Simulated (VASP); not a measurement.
# ScZn (Pm-3m) in VASP: further runs

ScZn is run at these levels: PBEsol; tasks: single point.

Program: VASP 6.6.1. These are calculated values, not measurements. Logs are shortened: lines on timing, memory, paths and dates and some standing lists are left out, and cuts for length are marked.

## (1) The cell of the first run

The structure is cubic, space group Pm-3m (No. 221). Conventional cell: a = 3.350 Å, b = 3.350 Å, c = 3.350 Å, α = 90.00°, β = 90.00°, γ = 90.00°. Sc (site symmetry m-3m) has 8 Zn at 2.90 Å and 6 Sc at 3.35 Å within 3.8 Å. Within 3.8 Å of Zn (site symmetry m-3m) lie 8 Sc at 2.90 Å and 6 Zn at 3.35 Å.

## (2) Single point, PBEsol

INCAR

```
PREC = Accurate ; ENCUT = 520
EDIFF = 1E-6 ; ISMEAR = 0
SIGMA = 0.15 ; LREAL = F
LASPH = T ; NELM = 100
ALGO = Normal ; ISIF = 2
LWAVE = F ; LCHARG = F
GGA = PS ; NBANDS = 18
```

KPOINTS

```
regular mesh
0
Gamma
  14 14 14
```

POSCAR

```
ScZn
1.0
    3.3500000000      0.0000000000      0.0000000000
    0.0000000000      3.3500000000      0.0000000000
    0.0000000000      0.0000000000      3.3500000000
Sc Zn
1 1
Direct
    0.0000000000      0.0000000000      0.0000000000
    0.5000000000      0.5000000000      0.5000000000
```

Potentials or basis: VASP PAW PBE potentials, release 64 (Sc_sv, Zn).

Run with:

```
cat potpaw_PBE.64/Sc_sv/POTCAR potpaw_PBE.64/Zn/POTCAR > POTCAR
mpirun -np 1 vasp_std > vasp.out
```

OUTCAR:

```text
PREC = Accurate
   ENCUT = 520
   EDIFF = 1E-6
   ISMEAR = 0
   LREAL = F
   LASPH = T
   NELM = 100
   ISIF = 2
   GGA = PS

 ion  position               nearest neighbor table
   1  0.000  0.000  0.000-   2 2.90   2 2.90   2 2.90   2 2.90   2 2.90   2 2.90   2 2.90   2 2.90

   2  0.500  0.500  0.500-   1 2.90   1 2.90   1 2.90   1 2.90   1 2.90   1 2.90   1 2.90   1 2.90

  LATTYP: Found a simple cubic cell.
 ALAT       =     3.3500000000

  Lattice vectors:

 A1 = (   3.3500000000,   0.0000000000,   0.0000000000)
 A2 = (   0.0000000000,   3.3500000000,   0.0000000000)
 A3 = (   0.0000000000,   0.0000000000,   3.3500000000)

Analysis of symmetry for initial positions (statically):
=====================================================================
 Subroutine PRICEL returns:
 Original cell was already a primitive cell.

 Routine SETGRP: Setting up the symmetry group for a
 simple cubic supercell.

 Subroutine GETGRP returns: Found 48 space group operations
 (whereof 48 operations were pure point group operations)
 out of a pool of 48 trial point group operations.

The static configuration has the point symmetry O_h .

Analysis of symmetry for dynamics (positions and initial velocities):
=====================================================================
 Subroutine PRICEL returns:
 Original cell was already a primitive cell.

 Routine SETGRP: Setting up the symmetry group for a
 simple cubic supercell.

 Subroutine GETGRP returns: Found 48 space group operations
 (whereof 48 operations were pure point group operations)
 out of a pool of 48 trial point group operations.

The dynamic configuration has the point symmetry O_h .

 Subroutine INISYM returns: Found 48 space group operations
 (whereof 48 operations are pure point group operations),
 and found     1 'primitive' translations

----------------------------------------------------------------------------------------

                                     Primitive cell

  volume of cell :      37.5954

  direct lattice vectors                    reciprocal lattice vectors
     3.350000000  0.000000000  0.000000000     0.298507463  0.000000000  0.000000000
     0.000000000  3.350000000  0.000000000     0.000000000  0.298507463  0.000000000
     0.000000000  0.000000000  3.350000000     0.000000000  0.000000000  0.298507463

  length of vectors
     3.350000000  3.350000000  3.350000000     0.298507463  0.298507463  0.298507463

  position of ions in fractional coordinates (direct lattice)
     0.000000000  0.000000000  0.000000000
     0.500000000  0.500000000  0.500000000

  ion indices of the primitive-cell ions
   primitive index   ion index
                 1           1
                 2           2

----------------------------------------------------------------------------------------

 KPOINTS: regular mesh

Automatic generation of k-mesh.
 Grid dimensions read from file:
 generate k-points for:   14   14   14

 Generating k-lattice:

  Cartesian coordinates                     Fractional coordinates (reciprocal lattice)
     0.021321962  0.000000000  0.000000000     0.071428571  0.000000000  0.000000000
     0.000000000  0.021321962  0.000000000     0.000000000  0.071428571  0.000000000
     0.000000000  0.000000000  0.021321962     0.000000000  0.000000000  0.071428571

  Length of vectors
     0.021321962  0.021321962  0.021321962

  Shift w.r.t. Gamma in fractional coordinates (k-lattice)
     0.000000000  0.000000000  0.000000000

 Subroutine IBZKPT returns following result:
 ===========================================

 Found    120 irreducible k-points:

 Following reciprocal coordinates:
            Coordinates               Weight
  0.000000  0.000000  0.000000      1.000000
  0.071429  0.000000  0.000000      6.000000
  0.142857  0.000000  0.000000      6.000000
  0.214286  0.000000  0.000000      6.000000
  0.285714  0.000000  0.000000      6.000000
  0.357143  0.000000  0.000000      6.000000
[... 16 lines left out ...]
  0.285714  0.214286  0.000000     24.000000
  0.357143  0.214286  0.000000     24.000000
 [... further k-points ...]
   k-points           NKPTS =    120   k-points in BZ     NKDIM =    120   number of bands    NBANDS=     18
   number of dos      NEDOS =    301   number of ions     NIONS =      2
   total plane-waves  NPLWV =  21952
   dimension x,y,z NGX =    28 NGY =   28 NGZ =   28
   dimension x,y,z NGXF=    56 NGYF=   56 NGZF=   56
   ions per type =               1   1
   NGX,Y,Z   is equivalent  to a cutoff of  13.90, 13.90, 13.90 a.u.
   NGXF,Y,Z  is equivalent  to a cutoff of  27.79, 27.79, 27.79 a.u.
 SYSTEM =  unknown system
   PREC   = accura    normal or accurate (medium, high low for compatibility)
   ISTART =      0    job   : 0-new  1-cont  2-samecut
   ICHARG =      2    charge: 1-file 2-atom 10-const
   ISPIN  =      1    spin polarized calculation?
   LNONCOLLINEAR =      F non collinear calculations
   LSORBIT =      F    spin-orbit coupling
   LASPH  =      T    aspherical Exc in radial PAW
   ENCUT  =  520.0 eV  38.22 Ry    6.18 a.u.   6.23  6.23  6.23*2*pi/ulx,y,z
   NELM   =    100;   NELMIN=  2; NELMDL= -5     # of ELM steps
   EDIFF  = 0.1E-05   stopping-criterion for ELM
   LREAL  =      F    real-space projection
   EDIFFG = 0.1E-04   stopping-criterion for IOM
   NSW    =      0    number of steps for IOM
   IBRION =     -1    ionic relax: 0-MD 1-quasi-New 2-CG
   NFREE  =      0    steps in history (QN), initial steepest desc. (CG)
   ISIF   =      2    stress and relaxation
   ISYM   =      2    0-nonsym 1-usesym 2-fastsym
   POTIM  = 0.5000    time-step for ionic-motion
   TEBEG  =    0.0;   TEEND  =   0.0 temperature during run
   PSTRESS=    0.0 pullay stress
   NELECT =      23.0000    total number of electrons
   NUPDOWN=      -1.0000    fix difference up-down
   EMIN   =  10.00;   EMAX   =-10.00  energy-range for DOS
   EFERMI =   0.00;   METHOD = LEGACY
   ISMEAR =     0;   SIGMA  =   0.15  broadening in eV -4-tet -1-fermi 0-gaus
   EFERMI_NEDOS =   21; number of points for ismear=-14 and -15
   IALGO  =     38    algorithm
   IMIX   =      4    mixing-type and parameters
     AMIX     =   0.40;   BMIX     =  1.00
     AMIX_MAG =   1.60;   BMIX_MAG =  1.00
  volume/ion in A,a.u.               =      18.80       126.85
  Fermi-wavevector in a.u.,A,eV,Ry     =   1.389758  2.626263 26.278678  1.931428
  Thomas-Fermi vector in A             =   2.513758
   LORBIT       =      0    0 simple, 1 ext, 2 COOP (PROOUT), +10 PAW based schemes
   GGA     = PS    functional components
   LHFCALC =     F    Hartree Fock is set to
   AEXX    =    0.0000 exact exchange contribution
   IVDW    =     0    specifies the selected vdW correction
   LEPSILON=     F    determine dielectric tensor
   LRPA    =     F    only Hartree local field effects (RPA)
 non-spin polarized calculation
 Gauss-broadening in eV      SIGMA  =   0.15
  energy-cutoff  :      520.00
  volume of cell :       37.60
 maximum number of plane-waves:      1064
 NGX is ok and might be reduce to    28
   NGX = 13   NGY = 13   NGZ = 13

 number of electron      22.9999990 magnetization

 Free energy of the ion-electron system (eV)
  ---------------------------------------------------
  ext. energy  EPLUGINS =         0.00000000
  ---------------------------------------------------
  free energy    TOTEN  =        -8.95717891 eV

  energy without entropy =       -8.93498501  energy(sigma->0) =       -8.94608196

 E-fermi :   3.5200     XC(G=0): -10.9303

 val. band max:        3.5133306238   @ k =   0.3571   0.2143   0.2143
 cond. band min:       3.5241900000   @ k =   0.1429   0.1429   0.0714
 fundamental gap:      0.0108593762
 Fermi energy:         3.5199858198

 k-point     1 :       0.0000    0.0000    0.0000
  band No.  band energies     occupation
      1     -45.9338      2.00000
      2     -24.5699      2.00000
      3     -24.5699      2.00000
      4     -24.5699      2.00000
      5      -4.0932      2.00000
      6      -3.6074      2.00000
[... 10 lines left out ...]
     17       8.9196      0.00000
     18       8.9196      0.00000

 k-point     2 :       0.0714    0.0000    0.0000
  band No.  band energies     occupation
      1     -45.9331      2.00000
      2     -24.5790      2.00000
      3     -24.5691      2.00000
      4     -24.5691      2.00000
      5      -4.0173      2.00000
      6      -3.6031      2.00000
[... 10 lines left out ...]
     17       9.1454      0.00000
     18       9.1454      0.00000

 k-point     3 :       0.1429    0.0000    0.0000
  band No.  band energies     occupation
      1     -45.9309      2.00000
      2     -24.6043      2.00000
      3     -24.5670      2.00000
      4     -24.5670      2.00000
      5      -3.8013      2.00000
      6      -3.5910      2.00000
[... 10 lines left out ...]
     17       9.7065      0.00000
     18       9.7065      0.00000

 k-point     4 :       0.2143    0.0000    0.0000
  band No.  band energies     occupation
      1     -45.9278      2.00000
      2     -24.6408      2.00000
      3     -24.5640      2.00000
      4     -24.5640      2.00000
      5      -3.5908      2.00000
      6      -3.5733      2.00000
[... 375 lines left out ...]
      4     -24.5579      2.00000
      5      -3.5482      2.00000
      6      -3.4415      2.00000
[... 10 lines left out ...]
     17       8.6962      0.00000
     18      11.4398      0.00000

 k-point    23 :       0.2857    0.2143    0.0000
  band No.  band energies     occupation
      1     -45.9185      2.00000
      2     -24.6725      2.00000
      3     -24.6285      2.00000
      4     -24.5544      2.00000
      5      -3.5337      2.00000
      6      -3.4607      2.00000
[... 10 lines left out ...]
     17       9.0169      0.00000
     18      12.0386      0.00000

 k-point    24 :       0.3571    0.2143    0.0000
  band No.  band energies     occupation
      1     -45.9155      2.00000
      2     -24.7074      2.00000
      3     -24.6246      2.00000
      4     -24.5513      2.00000
      5      -3.5212      2.00000
      6      -3.4790      2.00000
[... 10 lines left out ...]
     17       9.5335      0.00000
     18      12.6703      0.00000

 [... further k-points ...]

------------------------ aborting loop because EDIFF is reached ----------------------------------------

  FORCE on cell =-STRESS in cart. coord.  units (eV):
  Direction    XX          YY          ZZ          XY          YZ          ZX
  --------------------------------------------------------------------------------------
  -------------------------------------------------------------------------------------
  Total       -0.7336457     -0.7336457     -0.7336457      0.0000000      0.0000000     -0.0000000
  in kB      -31.2652975    -31.2652975    -31.2652975      0.0000000      0.0000000     -0.0000000
  external PRESSURE =     -31.2652975 kB  Pullay stress =       0.0000000 kB

 VOLUME and BASIS-vectors are now :
 -----------------------------------------------------------------------------
  energy-cutoff  :      520.00
  volume of cell :       37.60
      direct lattice vectors                 reciprocal lattice vectors
     3.350000000  0.000000000  0.000000000     0.298507463  0.000000000  0.000000000
     0.000000000  3.350000000  0.000000000     0.000000000  0.298507463  0.000000000
     0.000000000  0.000000000  3.350000000     0.000000000  0.000000000  0.298507463

 POSITION                                       TOTAL-FORCE (eV/Angst)
 -----------------------------------------------------------------------------------
      0.00000      0.00000      0.00000         0.000000      0.000000      0.000000
      1.67500      1.67500      1.67500         0.000000      0.000000      0.000000
 -----------------------------------------------------------------------------------
    total drift:                                0.000000      0.000000      0.000000

  FREE ENERGIE OF THE ION-ELECTRON SYSTEM (eV)
  ---------------------------------------------------
  free  energy   TOTEN  =        -8.9571789086 eV

  energy  without entropy=       -8.9349850052  energy(sigma->0) =       -8.94608196
```

Run time: 57 s. Hardware: 1 thread of Intel Xeon Platinum 8375C at 2.90GHz (Ice Lake), shared host; peak memory 0.22 GiB.

Results:

```
Free energy : -8.9572 eV
Pressure    : -3.1 GPa
```

Levels at points of the mesh, in eV from the Fermi level:
```csv
k point,band 9,band 10,band 11,band 12,band 13,band 14,band 15,band 16
"(0.00, 0.00, 0.00)",-6.84,-6.84,0.09,0.09,2.92,2.92,2.92,5.40
"(0.50, 0.00, 0.00)",-6.81,-4.41,-3.61,0.38,1.22,1.22,2.94,3.89
"(0.50, 0.50, 0.00)",-6.66,-3.54,-0.59,-0.59,0.24,2.12,2.12,3.63
"(0.50, 0.50, 0.50)",-6.66,-1.66,-1.66,-1.66,0.76,3.69,3.69,4.97
```

Caveat: the PAW data sets were made with another functional, which shifts forces and pressure a little.

## (3) Single point, PBEsol

INCAR

```
SYSTEM = ScZn
PREC     = Accurate       ! precision mode
ENCUT    = 520            ! plane-wave cutoff, eV
EDIFF    = 1E-6           ! SCF threshold, eV
ISMEAR   = 0              ! smearing method
SIGMA    = 0.15           ! smearing width, eV
LREAL    = .FALSE.        ! projectors in reciprocal space
LASPH    = .TRUE.         ! aspherical terms in the spheres
NELM     = 60             ! most SCF steps
ALGO     = Normal         ! electronic algorithm
ISIF     = 2              ! what is computed and relaxed
LWAVE    = .FALSE.        ! write WAVECAR
LCHARG   = .TRUE.         ! write CHGCAR
GGA      = PS             ! functional
LELF     = .TRUE.         ! ELF
LVHAR    = .TRUE.       
NBANDS   = 18             ! bands
```

KPOINTS

```
regular mesh
0
G
  16 16 16
  0 0 0
```

POSCAR is that of step 2.

Potentials or basis: VASP PAW PBE potentials, release 64 (Sc_sv, Zn).

Run with:

```
cat potpaw_PBE.64/Sc_sv/POTCAR potpaw_PBE.64/Zn/POTCAR > POTCAR
mpirun -np 1 vasp_std > vasp.out
```

Run time: 83 s. Hardware: 1 thread of Intel Xeon Platinum 8375C at 2.90GHz (Ice Lake), shared host; peak memory 0.25 GiB.

It converged, with:

```yaml
Free_energy: -8.9571 eV
Pressure: -3.1 GPa
```

Levels at points of the mesh, in eV from the Fermi level:
```tsv
k point	band 10	band 11	band 12	band 13	band 14	band 15
(0.00, 0.00, 0.00)	-6.83	0.09	0.09	2.92	2.92	2.92
(0.50, 0.00, 0.00)	-4.41	-3.61	0.38	1.22	1.22	2.95
(0.50, 0.50, 0.00)	-3.54	-0.59	-0.59	0.24	2.12	2.12
(0.50, 0.50, 0.50)	-1.66	-1.66	-1.66	0.76	3.70	3.70
```

Caveat: the PAW data sets were made with another functional, which shifts forces and pressure a little.
